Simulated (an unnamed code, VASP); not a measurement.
# Cross-check of InBi between VASP and the unnamed code

One calculation is typed for both programs; each brings its own data sets and cutoff. How far apart do they land? The cell comes out of the VASP series on this material, whose earlier steps may have relaxed, scaled or displaced it; both programs get it as it stands.

Calculated with the unnamed code; plane waves, with VASP 6.6.1 beside it; relaxation of cell and atoms at PBEsol with D3(BJ).

**1. Starting point**

The structure is tetragonal, space group P4/nmm (No. 129). Conventional cell: a = 4.833 Å, b = 4.833 Å, c = 4.723 Å, α = 90.00°, β = 90.00°, γ = 90.00°. Bi has 4 In at 3.11 Å nearest. Nearest to In lie 4 Bi at 3.11 Å and 4 In at 3.42 Å. Farther neighbours are not listed.

**2. VASP: relaxation of cell and atoms, PBEsol with D3(BJ)**

The relaxed volume is the usual yardstick between codes: its relative difference is about their pressure difference at one cell divided by the bulk modulus.

Lines of VASP's logs that name or quote its potential files are left out.

File INCAR:

```
SYSTEM = InBi
PREC = Accurate
ENCUT = 450
EDIFF = 1E-06
NELM = 100
ISMEAR = 1
SIGMA = 0.15
LREAL = .FALSE.
ALGO = Normal
GGA = PS
IVDW = 12
NBANDS = 34
LORBIT = 11
LWAVE = .FALSE.
LCHARG = .FALSE.
KPAR = 4
IBRION = 2
NSW = 50
ISIF = 3
EDIFFG = -0.004
```

File POSCAR:

```
InBi
1.0
    4.8325573155      0.0000000000      0.0000000000
    0.0000000000      4.8325573155      0.0000000000
    0.0000000000      0.0000000000      4.7228381022
Bi In
2 2
Direct
    0.5000000000      0.0000000000      0.5870721194
    0.0000000000      0.5000000000      0.4129278806
    0.5000000000      0.5000000000      0.0000000000
    0.0000000000      0.0000000000      0.0000000000
```

File KPOINTS:

```
Automatic mesh
0
Gamma
8 8 8
0 0 0
```

Potentials, in the order of the species: Bi_d and In_d (PBE family, release 64).

On the command line:

```sh
mpirun -np 4 vasp_std
```

Numbers of over 12 decimals in the logs are rounded to 6 here.

Log:

```text
[banner, memory and clock lines left out]
running    4 mpi-ranks, on    1 nodes
 distrk:  each k-point on    1 cores,    4 groups
 distr:  one band on    1 cores,    1 groups

 POSCAR found type information on POSCAR BiIn
 POSCAR found :  2 types and       4 ions
|                                                                             |
|               ----> ADVICE to this user running VASP <----                  |
|                                                                             |
|     You enforced a specific xc type in the INCAR file but a different       |
|     [... a line on the potential file left out ...]
|     I HOPE YOU KNOW WHAT YOU ARE DOING!                                     |
|                                                                             |

 LDA part: xc-table for (Slater+PW92), standard interpolation
 POSCAR, INCAR and KPOINTS ok, starting setup
 FFT: planning ... GRIDC
 FFT: planning ... GRID_SOFT
 FFT: planning ... GRID
 WAVECAR not read
 entering main loop
       N       E                     dE             d eps       ncg     rms          rms(c)
DAV:   1     0.583907929782E+03    0.58391E+03   -0.26356E+04  5100   0.201E+03
DAV:   2     0.494440415434E+02   -0.53446E+03   -0.52896E+03  5116   0.517E+02
DAV:   3    -0.119062115133E+02   -0.61350E+02   -0.60699E+02  6018   0.203E+02
DAV:   4    -0.145412470219E+02   -0.26350E+01   -0.26247E+01  6090   0.458E+01
DAV:   5    -0.146829801809E+02   -0.14173E+00   -0.14169E+00  8348   0.889E+00    0.359E+00
DAV:   6    -0.145960763424E+02    0.86904E-01   -0.17195E-01  6036   0.543E+00    0.185E+00
DAV:   7    -0.145764610715E+02    0.19615E-01   -0.70297E-02  6684   0.287E+00    0.372E-01
DAV:   8    -0.145755474883E+02    0.91358E-03   -0.77238E-03  7056   0.945E-01    0.124E-01
DAV:   9    -0.145755123973E+02    0.35091E-04   -0.41180E-04  7920   0.170E-01    0.415E-02
DAV:  10    -0.145755076450E+02    0.47523E-05   -0.31476E-05  6658   0.555E-02    0.114E-02
DAV:  11    -0.145755065853E+02    0.10597E-05   -0.25373E-06  4314   0.115E-02    0.252E-03
DAV:  12    -0.145755063671E+02    0.21822E-06   -0.81671E-07  2964   0.925E-03
   1 F= -.16407324E+02 E0= -.16407237E+02  d E =-.164073E+02
[...]
2 F= -.16407332E+02 E0= -.16407238E+02  d E =-.809423E-05
[...]
3 F= -.16407337E+02 E0= -.16407246E+02  d E =-.130273E-04
[...]
4 F= -.16407338E+02 E0= -.16407247E+02  d E =-.142259E-04
 curvature:  -0.40 expect dE=-0.369E-05 dE for cont linesearch -0.356E-05
 ZBRENT: bisectioning
 opt :   0.7998  next Energy=   -16.407358 (dE=-0.345E-04)
 bond charge predicted
       N       E                     dE             d eps       ncg     rms          rms(c)
DAV:   1    -0.145776325633E+02   -0.56408E-03   -0.13495E-03  6446   0.497E-01    0.386E-02
DAV:   2    -0.145775917245E+02    0.40839E-04   -0.91177E-05  5992   0.137E-01    0.151E-02
DAV:   3    -0.145775840587E+02    0.76658E-05   -0.30408E-05  6148   0.718E-02    0.348E-03
DAV:   4    -0.145775833851E+02    0.67368E-06   -0.88960E-07  2842   0.884E-03
   5 F= -.16407337E+02 E0= -.16407245E+02  d E =-.135321E-04
 curvature:  -2.28 expect dE=-0.160E-05 dE for cont linesearch -0.463E-06
 trial: gam= 0.00000 g(F)=  0.340E-06 g(S)=  0.361E-06 ort =-0.324E-05 (trialstep = 0.960E+00)
 search vector abs. value=  0.701E-06
 reached required accuracy - stopping structural energy minimisation
```

From OUTCAR (step 2):

```text
ion  position               nearest neighbor table
   1  0.500  0.000  0.587-   3 3.11   4 3.11   3 3.11   4 3.11   2 3.51   2 3.51   2 3.51   2 3.51
                             3 3.68   4 3.68   4 3.68   3 3.68
   2  0.000  0.500  0.413-   3 3.11   4 3.11   4 3.11   3 3.11   1 3.51   1 3.51   1 3.51   1 3.51
                             3 3.68   4 3.68   4 3.68   3 3.68
   3  0.500  0.500  0.000-   1 3.11   2 3.11   1 3.11   2 3.11   4 3.42   4 3.42   4 3.42   4 3.42
                             1 3.68   1 3.68   2 3.68   2 3.68
   4  0.000  0.000  0.000-   1 3.11   2 3.11   2 3.11   1 3.11   3 3.42   3 3.42   3 3.42   3 3.42
                             1 3.68   1 3.68   2 3.68   2 3.68

  LATTYP: Found a simple tetragonal cell.
 ALAT       =     4.8325573155
 C/A-ratio  =     0.9772958278

 Subroutine GETGRP returns: Found 16 space group operations
 (whereof  8 operations were pure point group operations)

The static configuration has the point symmetry D_2d.
 The point group associated with its full space group is D_4h.

 Found     75 irreducible k-points:

   k-points           NKPTS =     75   k-points in BZ     NKDIM =     75   number of bands    NBANDS=     34

   dimension x,y,z NGX =    36 NGY =   36 NGZ =   36
   dimension x,y,z NGXF=    72 NGYF=   72 NGZF=   72

   ENCUT  =  450.0 eV  33.07 Ry    5.75 a.u.   8.36  8.36  8.17*2*pi/ulx,y,z

   NELECT =      56.0000    total number of electrons

 k-points in reciprocal lattice and weights: Automatic mesh
   0.00000000  0.00000000  0.00000000       0.002
   0.12500000  0.00000000  0.00000000       0.008
   0.25000000  0.00000000  0.00000000       0.008
   0.37500000  0.00000000  0.00000000       0.008
   0.50000000  0.00000000  0.00000000       0.004
   0.12500000  0.12500000  0.00000000       0.008
   0.25000000  0.12500000  0.00000000       0.016
   0.37500000  0.12500000  0.00000000       0.016
   0.50000000  0.12500000  0.00000000       0.008
[...]
0.50000000  0.37500000  0.50000000       0.008
   0.50000000  0.50000000  0.50000000       0.002

 Edisp (eV)   -1.83027

 average (electrostatic) potential at core
       1-102.6588       2-102.6588       3 -93.1127       4 -93.1127

 E-fermi :   7.9221

 k-point     1 :       0.0000    0.0000    0.0000
  band No.  band energies     occupation
    ...
     23       3.3035      2.00000
     24       4.1640      2.00000
     25       4.1640      2.00000
     26       5.1947      2.00000
     27       5.2178      2.00000
     28       8.7625     -0.00000
     29       9.1822     -0.00000
     30       9.1822     -0.00000
     31      10.9736      0.00000
     32      10.9736      0.00000
    ...

 k-point     2 :       0.1250    0.0000    0.0000
  band No.  band energies     occupation
    ...
     24       3.5979      2.00000
     25       4.2863      2.00000
     26       5.2784      2.00000
     27       6.1659      2.00000
     28       7.9508      0.68335
     29       8.7931     -0.00000
     30       9.7232     -0.00000
     31      10.2980     -0.00000
     32      11.0866      0.00000
     33      11.1989      0.00000
    ...

 k-point     3 :       0.2500    0.0000    0.0000
  band No.  band energies     occupation
    ...
     25       4.6474      2.00000
     26       5.4479      2.00000
     27       7.0006      2.00000
     28       7.7666      2.05708
     29       7.9167      1.06086
     30       9.4263     -0.00000
     31       9.8511     -0.00000
     32      10.8641     -0.00000
     33      11.4201      0.00000
     34      13.1728      0.00000

 Edisp (eV)   -1.82975

  Total      -0.00387    -0.00387    -0.00009     0.00000    -0.00000     0.00000
  in kB      -0.05610    -0.05610    -0.00128     0.00000    -0.00000     0.00000
  external pressure =       -0.04 kB  Pullay stress =        0.00 kB

  energy-cutoff  :      450.00
  volume of cell :      110.42
      direct lattice vectors                 reciprocal lattice vectors
     4.834332350  0.000000000  0.000000000     0.206853796  0.000000000  0.000000000
     0.000000000  4.834332350  0.000000000     0.000000000  0.206853796  0.000000000
     0.000000000  0.000000000  4.724522795     0.000000000 -0.000000000  0.211661589

 POSITION                                       TOTAL-FORCE (eV/Angst)
 -----------------------------------------------------------------------------------
      2.41717      0.00000      2.77371         0.000000     -0.000000      0.001877
      0.00000      2.41717      1.95081         0.000000      0.000000     -0.001877
      2.41717      2.41717      0.00000         0.000000     -0.000000      0.000000
      0.00000      0.00000      0.00000         0.000000     -0.000000      0.000000
 -----------------------------------------------------------------------------------
    total drift:                                0.000000      0.000000      0.000000

  FREE ENERGIE OF THE ION-ELECTRON SYSTEM (eV)
  ---------------------------------------------------
  free  energy   TOTEN  =       -16.4073373295 eV

  energy  without entropy=      -16.4070608851  energy(sigma->0) =      -16.40724518

 reached required accuracy - stopping structural energy minimisation

 total charge
# of ion       s       p       d       tot
------------------------------------------
    1        1.536   1.358   9.921  12.814
    2        1.536   1.358   9.921  12.814
    3        0.987   0.527   9.859  11.373
    4        0.987   0.527   9.859  11.373
--------------------------------------------------
tot          5.045   3.770  39.559  48.374

[... 3 further parts left out ...]
```

CONTCAR:

```
InBi
   1.00000000000000
     4.8343323502229119    0.0000000000000000    0.0000000000000000
     0.0000000000000000    4.8343323502229119    0.0000000000000000
     0.0000000000000000    0.0000000000000000    4.7245227946261465
  Bi              In
     2     2
Direct
     0.5000000000000000    0.0000000000000000    0.5870879284957179
     0.0000000000000000    0.5000000000000000    0.4129120715042821
     0.5000000000000000    0.5000000000000000    0.0000000000000000
     0.0000000000000000    0.0000000000000000    0.0000000000000000
```

**3. The unnamed code: relaxation of cell and atoms, PBEsol with D3(BJ)**

The unnamed code runs on its default PAW (the set named soft_2) files.

The same cell, functional, mesh and smearing now go to the unnamed code, which takes its cutoff from its data sets.

File input.yaml:

```yaml
crystal:
  lattice:
    - [4.8325573155, 0.0, 0.0]
    - [0.0, 4.8325573155, 0.0]
    - [0.0, 0.0, 4.7228381022]
  atoms:
    - { symbol: Bi, position: [0.5, 0.0, 0.5870721194] }
    - { symbol: Bi, position: [0.0, 0.5, 0.4129278806] }
    - { symbol: In, position: [0.5, 0.5, 0.0] }
    - { symbol: In, position: [0.0, 0.0, 0.0] }
hamiltonian:
  xc: pbesol
  pseudopotentials: { kind: paw }
  dispersion: d3bj
kpoints:
  mp_grid: { grid: [8, 8, 8] }
scf:
  occupations: { method: methfessel_paxton, width: 0.15 }
relax:
  f_tol: 0.01
  max_steps: 60
  cell: { stress_tol: 0.05 }
output:
  forces: true
  stress: true
```

On the command line:

```sh
dft run input.yaml --threads 4 --pin off --max-ram 9216MiB --backend cpu --events-out ev --progress --plain --runs-dir out
```

Log:

```text
Engine: dft, aarch64-unknown-linux-gnu
Pseudopotentials: kind: paw
Pseudopotential: Bi, paw, valence charge 15, recommended cutoff 420 eV (normal), Bi.paw
Pseudopotential: In, paw, valence charge 13, recommended cutoff 420 eV (normal), In.paw
Functional definition: PBEsol
  exchange = pbesol_x
  correlation = pbesol_c
Crystal: 4 atoms, lattice volume = 110.295 Å³
Basis set: ecut = 420 eV, 2147 PW (Γ), exchange–correlation on 72×72×64 points (8 copies of the dense FFT grid, shifted against one another)
Bands: 34, of which v1, the nominal top of the filled ones, is band 28 counted from 1 (27 counted from 0)
Symmetry: 16 space group operations
Space group: P4/nmm (ITA 129), of the structure as read, at distance tolerance 4.8e-5 Å
k-points: 75 of 512
Non-local potential: Bi, projectors of the file, l = 0: 2, l = 1: 2, l = 2: 2, l = 3: 2
Non-local potential: In, projectors of the file, l = 0: 2, l = 1: 2, l = 2: 2, l = 3: 2
PAW form: soft (Blöchl's): semilocal exchange-correlation on the pseudo side does not see the compensation charge
PAW frozen core: Bi, regenerated for the run's functional, and the local potential with it (the file was generated under x = pbe(κ = 0.804, μ = 0.219515), c = pbe(β = 0.066725))
PAW frozen core: In, regenerated for the run's functional, and the local potential with it (the file was generated under x = pbe(κ = 0.804, μ = 0.219515), c = pbe(β = 0.066725))
PAW one-centre angular grid: Bi, 590 points (default); XC on 64 Gauss nodes
PAW one-centre angular grid: In, 590 points (default); XC on 64 Gauss nodes
Initial density: superposition of atomic densities (neutral atoms: chi_scale 0, normalization atom), corrected by the library's trained network
Initial wavefunctions: pseudopotential atomic-orbital guess
Functional: x = pbesol(κ = 0.804, μ = 0.123457), c = pbesol(β = 0.046)
SCF iter   1: F=—  HF=-35536.656582 eV  |F-HF|=—  |Δ(HF+E_count)|=         —  Δρ=2.68e-3  dr2=7.85e-3  ethr=1.77e-3  ⟨swp⟩=7.1  Hψ=11584  notcnv=0
preconditioner: auto → Kerker (q_TF=auto, 2.437 Å⁻¹)  [metal: Δε(μ)=0.011 eV  Ē_g=17.525 eV  σ=0.150 eV  W_gap=0.06  n_scr=26 (ndim 8)  ℏωp=26.5 eV  f_vac=0.000  D(μ)=1.19/eV (n_scr^D=6)]
SCF iter   2: F=—  HF=-35536.653500 eV  |F-HF|=—  |Δ(HF+E_count)|=   3.08e-3  S|Δr|=    0.00e0  Δρ=1.21e-3  dr2=1.86e-3  ethr=1.40e-5  ⟨swp⟩=2.1  Hψ=4328  notcnv=0  defer=1
SCF iter   3: F=—  HF=-35536.653051 eV  |F-HF|=—  |Δ(HF+E_count)|=   4.50e-4  S|Δr|=    0.00e0  Δρ=2.92e-4  dr2=1.71e-4  ethr=3.31e-6  ⟨swp⟩=2.0  Hψ=3833  notcnv=0  defer=1
SCF iter   4: F=—  HF=-35536.653020 eV  |F-HF|=—  |Δ(HF+E_count)|=   3.09e-5  S|Δr|=    0.00e0  Δρ=8.08e-5  dr2=1.13e-5  ethr=3.05e-7  ⟨swp⟩=2.0  Hψ=2957  notcnv=0  defer=1
SCF iter   5: F=—  HF=-35536.653023 eV  |F-HF|=—  |Δ(HF+E_count)|=   3.33e-6  S|Δr|=    0.00e0  Δρ=2.54e-5  dr2=9.29e-7  ethr=2.03e-8  ⟨swp⟩=3.0  Hψ=4599  notcnv=0  defer=1
SCF iter   6: F=-35536.653023 eV  HF=-35536.653023 eV  |F-HF|=3.38e-8  |Δ(HF+E_count)|=   6.75e-8  S|Δr|=    0.00e0  Δρ=5.87e-6  dr2=8.58e-8  ethr=1.79e-10  ⟨swp⟩=5.0  Hψ=9758  notcnv=0
SCF 1 converged in 6 iterations: F = -35536.653023 eV  dr2 = 8.58e-8
  greatest PAW one-centre occupation: 0.987 electrons in one spin orbital (limit 2), on the Bi atom at site 1 (counted from 0), in its partial waves of l = 2
relax step   1: F+E_penalty+E_count = -35536.65302303 eV  Δ(F+E_penalty+E_count) = +0.000e0 eV  max|allowed force component| = 6.183e-3 eV/Å  Δτ_max = 0.0000 Å  P = +0.014 GPa  Ω = 110.295 Å³  (6 SCF iters, dr2 threshold 1.00e-7 eV, accepted)
Initial density: handed on by an earlier stage of this run
Initial wavefunctions: pseudopotential atomic-orbital guess (no wavefunctions were taken with the density)
iter 1 solved again at ethr=3.86e-8 eV; its pass at ethr=3.10e-3 eV (dr2=2.16e-5 eV) is discarded
SCF iter   1: F=—  HF=-35536.653019 eV  |F-HF|=—  |Δ(HF+E_count)|=         —  Δρ=5.83e-6  dr2=8.47e-8  ethr=3.86e-8  ⟨swp⟩=3.8  Hψ=19482  notcnv=0
preconditioner: auto → Kerker (q_TF=auto, 2.437 Å⁻¹)  [metal: Δε(μ)=0.012 eV  Ē_g=17.559 eV  σ=0.150 eV  W_gap=0.07  n_scr=26 (ndim 8)  ℏωp=26.5 eV  f_vac=0.000  D(μ)=1.17/eV (n_scr^D=6)]
SCF iter   2: F=—  HF=-35536.653023 eV  |F-HF|=—  |Δ(HF+E_count)|=   3.71e-6  S|Δr|=    0.00e0  Δρ=4.29e-6  dr2=4.90e-8  ethr=1.51e-10  ⟨swp⟩=2.2  Hψ=3486  notcnv=0
SCF iter   3: F=—  HF=-35536.653023 eV  |F-HF|=—  |Δ(HF+E_count)|=   8.80e-9  S|Δr|=    0.00e0  Δρ=8.58e-7  dr2=6.18e-10  ethr=8.75e-11  ⟨swp⟩=2.0  Hψ=3112  notcnv=0
SCF iter   4: F=—  HF=-35536.653023 eV  |F-HF|=—  |Δ(HF+E_count)|=  1.38e-10  S|Δr|=    0.00e0  Δρ=3.78e-7  dr2=1.29e-10  ethr=1.10e-12  ⟨swp⟩=2.1  Hψ=4486  notcnv=0
SCF iter   5: F=-35536.653023 eV  HF=-35536.653023 eV  |F-HF|=7.28e-12  |Δ(HF+E_count)|=  7.28e-12  S|Δr|=    0.00e0  Δρ=6.87e-8  dr2=6.74e-12  ethr=1.00e-12  ⟨swp⟩=5.0  Hψ=9572  notcnv=0
SCF 2 converged in 5 iterations: F = -35536.653023 eV  dr2 = 6.74e-12
relax step   2: F+E_penalty+E_count = -35536.65302304 eV  Δ(F+E_penalty+E_count) = -1.840e-8 eV  max|allowed force component| = 6.182e-3 eV/Å  Δτ_max = 0.0000 Å  P = +0.014 GPa  Ω = 110.295 Å³  stress off target by 2.12e-2 GPa  SCF on the basis re-selected at this cell (its energy is not comparable with the rows above)  (5 SCF iters)
basis re-selected at this cell: Δ(F+E_penalty+E_count) = -1.840e-8 eV, ΔP = +0.000 GPa vs the last step (what re-selecting the basis moved, of the pressure what is left beyond the Pulay correction that the steps carried, after the strain that the cell walked since its last selection, with what the two solves' SCF thresholds leave and, on support functions, any second-order correction that the steps lacked; it is no m [...]
SCF converged after 5 iterations
Stability not checked: this state was not tested for a lower state beside it, because cold or Methfessel-Paxton smearing, or corrected tetrahedra, fill the levels in a way that the test cannot read (fill_not_monotonic; see scf.lower_state_search)
Free energy (F): -35536.653023 eV
Harris-Foulkes:  -35536.653023 eV  (|F-HF|=7.28e-12)
Internal energy: -35536.652766 eV  (E = F + TS)
E sigma→0 (E₀):  -35536.652959 eV
Entropy (-TS):   -0.000257 eV (-0.064 meV/atom)
Fermi energy:    11.391664 eV
--- Per-component energies (eV) ---
  E_band       = -186.786976
  E_kinetic    = 1092.443919
  E_local      = -4917.952006  (includes V_loc(G=0)·N_el)
  E_nonlocal   = 1858.145108
  E_hartree    = 1722.122130
  E_xc         = -730.681358
  E_vxc        = -491.846670  (∫ρ·V_xc dr)
  E_paw        = -29181.995430  (= ΣΔE_a)
  E_vpaw       = -1171.820750  (= ΣTr[D̂ρ^β])
  E_aug_tail   = -0.000869  (compensation charges beyond the density's cutoff)
  E_ewald      = -5377.553160
  E_disp       = -1.832411  (pairwise vdW)
  E_core_change = 0.651309  (= ΣΔE_core)
  E_smearing   = -0.000257  (= −TS)
  E_closure    = -0.000000  (closes the sum)
  Σ components = -35536.653023   (vs F -35536.653023, Δ=0.00e0)
--- Forces (eV/Å), atoms counted from 1 ---
  atom   1  Bi     0.00000000     0.00000000     0.00618232
  atom   2  Bi     0.00000000     0.00000000    -0.00618232
  atom   3  In     0.00000000     0.00000000    -0.00000000
  atom   4  In     0.00000000     0.00000000     0.00000000
  max |Σ_I F_I| component: 0.00e0 eV/Å
--- Stress (GPa, compression-positive) ---
        0.021204       0.000000       0.000000
        0.000000       0.021204       0.000000
        0.000000       0.000000       0.000346
  P = ⅓ Tr σ = 0.0143 GPa (0.143 kbar)
--- Relaxed structure (1 steps of the walk, 1 accepted, 1 SCFs on fresh bases) ---
  F+E_penalty+E_count = -35536.65302304 eV   max|allowed force component| = 6.182e-3 eV/Å   (the final SCF, on the basis selected at the relaxed cell)
  cell:  # Å, volume = 110.2953 Å³
    - [4.8325573155, 0.0, 0.0]
    - [0.0, 4.8325573155, 0.0]
    - [0.0, 0.0, 4.7228381022]
  atoms:
    - { symbol: Bi, position: [0.5, 0.0, 0.5870721194] }
    - { symbol: Bi, position: [0.0, 0.5, 0.4129278806] }
    - { symbol: In, position: [0.5, 0.5, 0.0] }
    - { symbol: In, position: [0.0, 0.0, 0.0] }
```

Elapsed: 7.8 s, on 4 threads of Arm Neoverse V2, shared host; peak memory 0.56 GiB; 30 s of CPU time.

**4. Side by side**

Known differences besides the PAW data sets themselves: both relaxations stop at a tolerance, which leaves soft axes loose, and VASP keeps its plane-wave basis; the cutoff is 420 eV in the unnamed code and 450 eV in VASP; the unnamed code makes its cores anew for this functional, VASP keeps those of its PBE data sets; VASP leaves aspherical gradient terms in its spheres out (LASPH is not set), the unnamed code keeps them; the unnamed code adds a Pulay correction to the stress that steers its cell, VASP none. Total energies have different zeros and are not compared.

Both answers:

```
                                         quantity  unnamed   VASP  difference
                                      volume (Å³)  110.30  110.42     -0.11 %
edge a after relaxation, in the typed setting (Å)   4.833   4.834     -0.04 %
edge c after relaxation, in the typed setting (Å)   4.723   4.724     -0.04 %
```

The walks stopped with 0.01 GPa left in the unnamed code and 0.00 GPa in VASP; each walk ends within a tolerance, so the volume difference is uncertain by about these residues over the bulk modulus, most in soft cells.

**5. Results**

```json
{
 "difference in volume (relaxation of cell and atoms, PBEsol with D3(BJ))": "-0.11 %"
}
```

**Reading.** The difference in volume is -0.11 % (relaxation of cell and atoms, PBEsol with D3(BJ)), within the 1.2 % picked in this series as the mark of a large difference, as far as the stopping tolerances let one tell. How closely two codes agree says nothing of how well the functional describes the real material.

[Lines on the potential files, build, host, timing and source positions are cut from VASP's logs without a mark.]

[Logs are printed without paths, hosts, clocks, repeated set-up lines and the standing remarks that a program may print on its own settings, such as how far it seeks lower states.]

[Hosts, paths, dates, database ids (printed as entryN), source tags and the programs' standing remarks are cut or masked in the printed files.]
